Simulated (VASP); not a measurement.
# KMgH3 (P4/mmm) in VASP: a series of runs

The runs below take KMgH3 through single point, with r2SCAN.

All numbers are computed with VASP 6.6.1; they aren't measurements. Logs are shortened: lines on timing, memory, paths and dates and some standing lists are left out, and cuts for length are marked.

### 1 The cell of the first run

It takes space group P4/mmm (No. 123, tetragonal). Conventional cell: a = 4.186 Å, b = 4.186 Å, c = 3.703 Å, α = 90.00°, β = 90.00°, γ = 90.00°. K (site symmetry 4/mmm) has 12 H at 2.79 to 2.96 Å and 8 Mg at 3.49 Å and 2 K at 3.70 Å within 3.8 Å. Within 2.5 Å of Mg (site symmetry 4/mmm) lie 6 H at 1.85 to 2.09 Å. Within 2.8 Å of H (site symmetry mmm) lie 2 Mg at 2.09 Å and 4 K at 2.79 Å and 4 H at 2.79 Å. H (site symmetry 4/mmm) has 2 Mg at 1.85 Å within 2.5 Å.

### 2 Single point, r2SCAN (strain +0.040 along x and y, -0.080 along z)

POSCAR

```
KMgH3
1.0
    4.1860000000      0.0000000000      0.0000000000
    0.0000000000      4.1860000000      0.0000000000
    0.0000000000      0.0000000000      3.7030000000
K Mg H
1 1 3
Direct
    0.0000000000      0.0000000000      0.0000000000
    0.5000000000      0.5000000000      0.5000000000
    0.0000000000      0.5000000000      0.5000000000
    0.5000000000      0.0000000000      0.5000000000
    0.5000000000      0.5000000000      0.0000000000
```

INCAR.step1

```
SYSTEM = KMgH3
  PREC = Accurate
  ENCUT = 520
  ISMEAR = 0
  SIGMA = 0.05
  LREAL = .FALSE.
  LASPH = .TRUE.
  NELM = 100
  NBANDS = 15
  GGA = PE
  ALGO = Normal
  EDIFF = 1E-4
  LWAVE = .TRUE.
  LCHARG = .FALSE.
```

INCAR.step2

```
SYSTEM = KMgH3
  PREC = Accurate
  ENCUT = 520
  EDIFF = 1E-6
  ISMEAR = 0
  SIGMA = 0.05
  LREAL = .FALSE.
  LASPH = .TRUE.
  NELM = 100
  ALGO = Normal
  ISIF = 2
  LWAVE = .FALSE.
  LCHARG = .TRUE.
  METAGGA = R2SCAN
  LMIXTAU = .TRUE.
  LELF = .TRUE.
  LVHAR = .TRUE.
  NBANDS = 15
  ISTART = 1
```

KPOINTS

```
regular mesh
0
G
  6 6 6
  0 0 0
```

Potentials or basis: VASP PAW PBE potentials, release 64 (K_sv, Mg, H).

Run with:

```
> cat potpaw_PBE.64/K_sv/POTCAR potpaw_PBE.64/Mg/POTCAR potpaw_PBE.64/H/POTCAR > POTCAR
> cp INCAR.step1 INCAR
> mpirun -np 1 vasp_std > vasp.out
> cp INCAR.step2 INCAR
> mpirun -np 1 vasp_std > vasp.out
```

OUTCAR:

```text
SYSTEM = KMgH3
   PREC = Accurate
   ENCUT = 520
   EDIFF = 1E-6
   ISMEAR = 0
   LREAL = .FALSE.
   LASPH = .TRUE.
   NELM = 100
   ISIF = 2
   METAGGA = R2SCAN
   ISTART = 1

 ion  position               nearest neighbor table
   1  0.000  0.000  0.000-   2 3.49   2 3.49   2 3.49   2 3.49   2 3.49   2 3.49   2 3.49   2 3.49

   2  0.500  0.500  0.500-   5 1.85   5 1.85   3 2.09   4 2.09   4 2.09   3 2.09   1 3.49   1 3.49
                             1 3.49   1 3.49   1 3.49   1 3.49   1 3.49   1 3.49
   3  0.000  0.500  0.500-   2 2.09   2 2.09
   4  0.500  0.000  0.500-   2 2.09   2 2.09
   5  0.500  0.500  0.000-   2 1.85   2 1.85

  LATTYP: Found a simple tetragonal cell.
 ALAT       =     4.1860000000
 C/A-ratio  =     0.8846153846

  Lattice vectors:

 A1 = (   4.1860000000,   0.0000000000,   0.0000000000)
 A2 = (   0.0000000000,   4.1860000000,   0.0000000000)
 A3 = (   0.0000000000,   0.0000000000,   3.7030000000)

Analysis of symmetry for initial positions (statically):
=====================================================================
 Subroutine PRICEL returns:
 Original cell was already a primitive cell.

 Routine SETGRP: Setting up the symmetry group for a
 simple tetragonal supercell.

 Subroutine GETGRP returns: Found 16 space group operations
 (whereof 16 operations were pure point group operations)
 out of a pool of 16 trial point group operations.

The static configuration has the point symmetry D_4h.

Analysis of symmetry for dynamics (positions and initial velocities):
=====================================================================
 Subroutine PRICEL returns:
 Original cell was already a primitive cell.

 Routine SETGRP: Setting up the symmetry group for a
 simple tetragonal supercell.

 Subroutine GETGRP returns: Found 16 space group operations
 (whereof 16 operations were pure point group operations)
 out of a pool of 16 trial point group operations.

The dynamic configuration has the point symmetry D_4h.

 Subroutine INISYM returns: Found 16 space group operations
 (whereof 16 operations are pure point group operations),
 and found     1 'primitive' translations

----------------------------------------------------------------------------------------

                                     Primitive cell

  volume of cell :      64.8862

  direct lattice vectors                    reciprocal lattice vectors
     4.186000000  0.000000000  0.000000000     0.238891543  0.000000000  0.000000000
     0.000000000  4.186000000  0.000000000     0.000000000  0.238891543  0.000000000
     0.000000000  0.000000000  3.703000000     0.000000000  0.000000000  0.270051310

  length of vectors
     4.186000000  4.186000000  3.703000000     0.238891543  0.238891543  0.270051310

  position of ions in fractional coordinates (direct lattice)
     0.000000000  0.000000000  0.000000000
     0.500000000  0.500000000  0.500000000
     0.000000000  0.500000000  0.500000000
     0.500000000  0.000000000  0.500000000
     0.500000000  0.500000000  0.000000000

  ion indices of the primitive-cell ions
   primitive index   ion index
                 1           1
                 2           2
                 3           3
                 4           4
                 5           5

----------------------------------------------------------------------------------------

 KPOINTS: regular mesh

Automatic generation of k-mesh.
 Grid dimensions read from file:
 generate k-points for:    6    6    6

 Generating k-lattice:

  Cartesian coordinates                     Fractional coordinates (reciprocal lattice)
     0.039815257  0.000000000  0.000000000     0.166666667  0.000000000  0.000000000
     0.000000000  0.039815257  0.000000000     0.000000000  0.166666667  0.000000000
     0.000000000  0.000000000  0.045008552     0.000000000  0.000000000  0.166666667

  Length of vectors
     0.039815257  0.039815257  0.045008552

  Shift w.r.t. Gamma in fractional coordinates (k-lattice)
     0.000000000  0.000000000  0.000000000

 Subroutine IBZKPT returns following result:
[... 54 lines left out ...]
      2     -13.5243      2.00000
      3     -13.3703      2.00000
      4     -13.2738      2.00000
      5      -5.1720      2.00000
      6      -2.4937      2.00000
      7      -0.6541      2.00000
      8       4.9815      0.00000
      9       6.2828      0.00000
     10       6.8422      0.00000
     11       6.8627      0.00000
     12       9.1052      0.00000
     13       9.5235      0.00000
     14       9.9909      0.00000
     15      10.4745      0.00000

 k-point     4 :       0.5000    0.0000    0.0000
  band No.  band energies     occupation
      1     -30.6627      2.00000
      2     -13.5701      2.00000
      3     -13.3666      2.00000
      4     -13.2708      2.00000
      5      -4.6294      2.00000
      6      -3.1909      2.00000
      7      -0.5506      2.00000
      8       4.8679      0.00000
      9       5.9133      0.00000
     10       6.7163      0.00000
     11       8.0156      0.00000
     12       9.0511      0.00000
     13       9.2800      0.00000
     14      10.0848      0.00000
     15      10.0868      0.00000
[... 307 lines left out ...]
 k-point    22 :       0.1667    0.0000    0.3333
  band No.  band energies     occupation
      1     -30.6470      2.00000
      2     -13.5764      2.00000
      3     -13.3868      2.00000
      4     -13.3457      2.00000
      5      -4.6918      2.00000
      6      -2.1618      2.00000
      7      -1.0621      2.00000
      8       5.1675      0.00000
      9       5.4086      0.00000
     10       6.1357      0.00000
     11       7.5708      0.00000
     12       7.9369      0.00000
     13       9.1278      0.00000
     14      10.0993      0.00000
     15      10.2649      0.00000

 k-point    23 :       0.3333    0.0000    0.3333
  band No.  band energies     occupation
      1     -30.6436      2.00000
      2     -13.5562      2.00000
      3     -13.4615      2.00000
      4     -13.3390      2.00000
      5      -4.2244      2.00000
      6      -2.1346      2.00000
      7      -1.7345      2.00000
      8       4.8299      0.00000
      9       5.7488      0.00000
     10       5.8905      0.00000
     11       7.1591      0.00000
     12       8.6565      0.00000
     13       8.8724      0.00000
     14       9.9105      0.00000
     15      10.4295      0.00000

 k-point    24 :       0.5000    0.0000    0.3333
  band No.  band energies     occupation
      1     -30.6419      2.00000
      2     -13.5449      2.00000
      3     -13.4993      2.00000
      4     -13.3357      2.00000
      5      -3.8552      2.00000
      6      -2.4460      2.00000
      7      -1.8651      2.00000
      8       4.5222      0.00000
      9       5.9448      0.00000
     10       6.1963      0.00000
     11       6.9444      0.00000
     12       8.2149      0.00000
     13       9.2844      0.00000
     14       9.4418      0.00000
     15      10.2380      0.00000

 [... further k-points ...]
[... 5 lines left out ...]
  --------------------------------------------------------------------------------------
  -------------------------------------------------------------------------------------
  Total       -1.0105698     -1.0105698      1.6393151      0.0000000      0.0000000      0.0000000
  in kB      -24.9531121    -24.9531121     40.4781697      0.0000000      0.0000000      0.0000000
  external PRESSURE =      -3.1426848 kB  Pullay stress =       0.0000000 kB

 VOLUME and BASIS-vectors are now :
 -----------------------------------------------------------------------------
  energy-cutoff  :      520.00
  volume of cell :       64.89
      direct lattice vectors                 reciprocal lattice vectors
     4.186000000  0.000000000  0.000000000     0.238891543  0.000000000  0.000000000
     0.000000000  4.186000000  0.000000000     0.000000000  0.238891543  0.000000000
     0.000000000  0.000000000  3.703000000     0.000000000  0.000000000  0.270051310

 POSITION                                       TOTAL-FORCE (eV/Angst)
 -----------------------------------------------------------------------------------
      0.00000      0.00000      0.00000         0.000000      0.000000      0.000000
      2.09300      2.09300      1.85150         0.000000      0.000000      0.000000
      0.00000      2.09300      1.85150         0.000000      0.000000      0.000000
      2.09300      0.00000      1.85150         0.000000      0.000000      0.000000
      2.09300      2.09300      0.00000         0.000000      0.000000      0.000000
 -----------------------------------------------------------------------------------
    total drift:                                0.000000     -0.000000     -0.000000

  FREE ENERGIE OF THE ION-ELECTRON SYSTEM (eV)
  ---------------------------------------------------
  free  energy   TOTEN  =       -22.2188528444 eV

  energy  without entropy=      -22.2188528444  energy(sigma->0) =      -22.21885284
```

Run time: 75 s. Hardware: 1 thread of Intel Xeon Platinum 8488C (Sapphire Rapids), shared host; peak memory 0.2 GiB.

Results:

```yaml
Free_energy: -22.2189 eV
Pressure: -0.3 GPa
Band_gap_on_the_k_mesh: 3.17 eV (least direct gap 5.07 eV)
```

Stress tensor (GPa, compression positive):
```
-2.50  0.00  0.00
 0.00 -2.50  0.00
 0.00  0.00  4.05
```

Caveat: the cell differs from its parent crystal (strain +0.040 along x and y, -0.080 along z); the stress differs along the axes, from -2 to 4 GPa; the PAW data sets were made with another functional, which shifts forces and pressure a little. A k mesh can miss the band edges.

### 3 Single point, r2SCAN (strain +0.040 along x and y, -0.040 along z)

Edit POSCAR of step 2 so:

```diff
@@ -4,3 +4,3 @@
     0.0000000000      4.1860000000      0.0000000000
-    0.0000000000      0.0000000000      3.7030000000
+    0.0000000000      0.0000000000      3.8640000000
 K Mg H
```

INCAR.step1

```
ALGO     = Normal         # electronic algorithm
EDIFF    = 1E-4           # SCF threshold, eV
ENCUT    = 520            # plane-wave cutoff, eV
GGA      = PE             # functional
ISMEAR   = 0              # smearing method
LASPH    = T              # aspherical terms in the spheres
LCHARG   = F              # write CHGCAR
LREAL    = F              # projectors in reciprocal space
LWAVE    = T              # write WAVECAR
NBANDS   = 15             # bands
NELM     = 80             # most SCF steps
PREC     = Accurate       # precision mode
SIGMA    = 0.05           # smearing width, eV
```

INCAR.step2

```
ALGO     = Normal         # electronic algorithm
EDIFF    = 1E-6           # SCF threshold, eV
ENCUT    = 520            # plane-wave cutoff, eV
ISIF     = 2              # what is computed and relaxed
ISMEAR   = 0              # smearing method
ISTART   = 1            
LASPH    = T              # aspherical terms in the spheres
LCHARG   = F              # write CHGCAR
LMIXTAU  = T            
LREAL    = F              # projectors in reciprocal space
LWAVE    = F              # write WAVECAR
METAGGA  = R2SCAN         # meta-GGA
NBANDS   = 15             # bands
NELM     = 80             # most SCF steps
PREC     = Accurate       # precision mode
SIGMA    = 0.05           # smearing width, eV
```

KPOINTS

```
k-points
0
Gamma
  6 6 6
```

Potentials or basis: VASP PAW PBE potentials, release 64 (K_sv, Mg, H).

Run with:

```
> cat potpaw_PBE.64/K_sv/POTCAR potpaw_PBE.64/Mg/POTCAR potpaw_PBE.64/H/POTCAR > POTCAR
> cp INCAR.step1 INCAR
> mpirun -np 1 vasp_std > vasp.out
> cp INCAR.step2 INCAR
> mpirun -np 1 vasp_std > vasp.out
```

Wall time 74 s (1 thread of Intel Xeon Platinum 8488C (Sapphire Rapids), shared host); peak memory 0.2 GiB.

The run converged. Its results:

```yaml
Free_energy: -22.2576 eV
Pressure: -2.0 GPa
Band_gap_on_the_k_mesh: 2.98 eV (least direct gap 4.87 eV)
```

Stress tensor (GPa, compression positive):
```
-3.24  0.00  0.00
 0.00 -3.24  0.00
 0.00  0.00  0.33
```

Levels at points of the mesh, in eV from the valence-band top:
```
           k point  band 4  band 5  band 6  band 7  band 8  band 9  band 10  band 11
(0.00, 0.00, 0.00)  -12.82   -5.34   -0.54   -0.29    5.95    5.95     7.20     8.31
(0.50, 0.00, 0.00)  -12.81   -3.91   -2.58    0.00    5.57    6.49     6.72     8.24
(0.50, 0.50, 0.00)  -12.80   -3.06   -1.85   -1.85    4.22    6.87     8.12     8.12
(0.00, 0.00, 0.50)  -12.85   -3.41   -2.71    0.00    5.78    5.78     6.55     7.85
(0.50, 0.00, 0.50)  -12.83   -2.57   -2.11   -1.69    4.28    6.58     7.25     7.46
(0.50, 0.50, 0.50)  -12.95   -2.18   -1.89   -1.89    2.98    6.12     6.12     6.47
```

Caveat: the cell differs from its parent crystal (strain +0.040 along x and y, -0.040 along z); the PAW data sets were made with another functional, which shifts forces and pressure a little. A k mesh can miss the band edges.

### 4 Single point, r2SCAN (strain +0.080 along x and y, -0.080 along z)

Edit POSCAR of step 3 so:

```diff
@@ -2,5 +2,5 @@
 1.0
-    4.1860000000      0.0000000000      0.0000000000
-    0.0000000000      4.1860000000      0.0000000000
-    0.0000000000      0.0000000000      3.8640000000
+    4.3470000000      0.0000000000      0.0000000000
+    0.0000000000      4.3470000000      0.0000000000
+    0.0000000000      0.0000000000      3.7030000000
 K Mg H
```

INCAR.step1

```
SYSTEM = KMgH3
ALGO = Normal
EDIFF = 1E-4
ENCUT = 520
GGA = PE
ISMEAR = 0
LASPH = .True.
LCHARG = .False.
LREAL = .False.
LWAVE = .True.
NBANDS = 15
NELM = 80
PREC = Accurate
SIGMA = 0.05
```

INCAR.step2

```
SYSTEM = KMgH3
ALGO = Normal
EDIFF = 1E-7
ENCUT = 520
ISIF = 2
ISMEAR = 0
ISTART = 1
LASPH = .True.
LCHARG = .True.
LELF = .True.
LMIXTAU = .True.
LREAL = .False.
LVHAR = .True.
LWAVE = .False.
METAGGA = R2SCAN
NBANDS = 15
NELM = 80
PREC = Accurate
SIGMA = 0.05
```

KPOINTS

```
k-points
0
Gamma
  6 6 6
  0 0 0
```

Run with:

```
> cat potpaw_PBE.64/K_sv/POTCAR potpaw_PBE.64/Mg/POTCAR potpaw_PBE.64/H/POTCAR > POTCAR
> cp INCAR.step1 INCAR
> mpirun -np 1 vasp_std > vasp.out
> cp INCAR.step2 INCAR
> mpirun -np 1 vasp_std > vasp.out
```

Wall time 80 s (1 thread of Intel Xeon Platinum 8488C (Sapphire Rapids), shared host); peak memory 0.2 GiB.

The run converged. Its results:

```
Free energy            : -22.1064 eV
Pressure               : -2.3 GPa
Band gap on the k mesh : 2.93 eV (least direct gap 4.66 eV)
```

Stress tensor (GPa, compression positive):
```
-4.66  0.00  0.00
 0.00 -4.66  0.00
 0.00  0.00  2.32
```

Levels at points of the mesh, in eV from the valence-band top:
```csv
k point,band 5,band 6,band 7,band 8,band 9,band 10
"(0.00, 0.00, 0.00)",-5.30,-0.67,-0.28,5.43,5.43,7.80
"(0.50, 0.00, 0.00)",-4.10,-2.52,-0.07,5.09,6.30,7.43
"(0.50, 0.50, 0.00)",-3.38,-1.83,-1.83,4.12,6.73,8.63
"(0.00, 0.00, 0.50)",-3.05,-2.80,0.00,5.53,5.53,6.54
"(0.50, 0.00, 0.50)",-2.35,-2.33,-1.48,4.29,6.27,6.88
"(0.50, 0.50, 0.50)",-2.37,-1.73,-1.73,2.93,5.93,5.93
```

Caveat: the cell differs from its parent crystal (strain +0.080 along x and y, -0.080 along z); the stress differs along the axes, from -5 to 2 GPa; the PAW data sets were made with another functional, which shifts forces and pressure a little. A k mesh can miss the band edges.

### 5 Single point, r2SCAN (strain +0.000 along x and y, +0.080 along z)

Edit POSCAR of step 4 so:

```diff
@@ -2,5 +2,5 @@
 1.0
-    4.3470000000      0.0000000000      0.0000000000
-    0.0000000000      4.3470000000      0.0000000000
-    0.0000000000      0.0000000000      3.7030000000
+    4.0250000000      0.0000000000      0.0000000000
+    0.0000000000      4.0250000000      0.0000000000
+    0.0000000000      0.0000000000      4.3470000000
 K Mg H
```

INCAR.step1

```
PREC = Accurate ; ENCUT = 520
ISMEAR = 0 ; SIGMA = 0.05
LREAL = False ; LASPH = True
NELM = 60 ; NBANDS = 15
GGA = PE ; ALGO = Normal
EDIFF = 1E-4 ; LWAVE = True
LCHARG = False
```

INCAR.step2

```
PREC = Accurate ; ENCUT = 520
EDIFF = 1E-6 ; ISMEAR = 0
SIGMA = 0.05 ; LREAL = False
LASPH = True ; NELM = 60
ALGO = Normal ; ISIF = 2
LWAVE = False ; LCHARG = False
METAGGA = R2SCAN ; LMIXTAU = True
NBANDS = 15 ; ISTART = 1
```

KPOINTS

```
regular mesh
0
Gamma
  6 6 6
```

Run with:

```
> cat potpaw_PBE.64/K_sv/POTCAR potpaw_PBE.64/Mg/POTCAR potpaw_PBE.64/H/POTCAR > POTCAR
> cp INCAR.step1 INCAR
> mpirun -np 1 vasp_std > vasp.out
> cp INCAR.step2 INCAR
> mpirun -np 1 vasp_std > vasp.out
```

Wall time 91 s (1 thread of Intel Xeon Platinum 8488C (Sapphire Rapids), shared host); peak memory 0.2 GiB.

It converged, with:

| Quantity | Value |
| --- | --- |
| Free energy | -22.2198 eV |
| Pressure | -3.2 GPa |
| Band gap on the k mesh | 2.81 eV (least direct gap 4.61 eV) |

Stress tensor (GPa, compression positive):
```
-2.27  0.00  0.00
 0.00 -2.27  0.00
 0.00  0.00 -4.99
```

Levels at points of the mesh, in eV from the valence-band top:
```
           k point  band 3  band 4  band 5  band 6  band 7  band 8  band 9  band 10  band 11  band 12
(0.00, 0.00, 0.00)  -12.92  -12.92   -5.24   -0.56   -0.28    5.46    6.54     6.54     8.23     9.07
(0.50, 0.00, 0.00)  -12.95  -12.91   -3.57   -2.62   -0.05    5.31    6.31     6.43     7.85     9.08
(0.50, 0.50, 0.00)  -13.08  -12.93   -2.41   -1.92   -1.92    4.24    6.17     7.08     7.08     7.81
(0.00, 0.00, 0.50)  -12.92  -12.92   -4.00   -2.50    0.00    6.14    6.14     6.51     7.87     8.93
(0.50, 0.00, 0.50)  -13.05  -12.90   -2.84   -2.06   -1.68    4.18    6.55     7.66     7.85     8.60
(0.50, 0.50, 0.50)  -13.06  -13.02   -2.04   -2.04   -1.80    2.81    5.89     6.19     6.19    10.45
```

Caveat: the cell differs from its parent crystal (strain +0.000 along x and y, +0.080 along z); the cell stands under tension; the PAW data sets were made with another functional, which shifts forces and pressure a little. A k mesh can miss the band edges.

### 6 Overview

| cell | gap on the mesh (eV) | pressure (GPa) |
| --- | --- | --- |
| a = 4.186, b = 4.186, c = 3.703 Å, 5 atoms | 3.17 | -0.3 |
| a = 4.186, b = 4.186, c = 3.864 Å, 5 atoms | 2.98 | -2.0 |
| a = 4.347, b = 4.347, c = 3.703 Å, 5 atoms | 2.93 | -2.3 |
| a = 4.025, b = 4.025, c = 4.347 Å, 5 atoms | 2.81 | -3.2 |

Alike in all rows: task single point; level r2SCAN; potentials or basis VASP PAW PBE potentials, release 64 (K_sv, Mg, H); no spin polarisation; k mesh 6 × 6 × 6; cutoff (eV) 520; smearing gaussian 0.05 eV.

Caveats: the PAW data sets were made with another functional, which shifts forces and pressure a little; the stress differs along the axes, from -2 to 4 GPa (at least some runs); the stress differs along the axes, from -5 to 2 GPa (at least some runs); the cell stands under tension (at least some runs).

Total energies depend on the potentials used, so only differences within one code and one set of settings carry meaning.
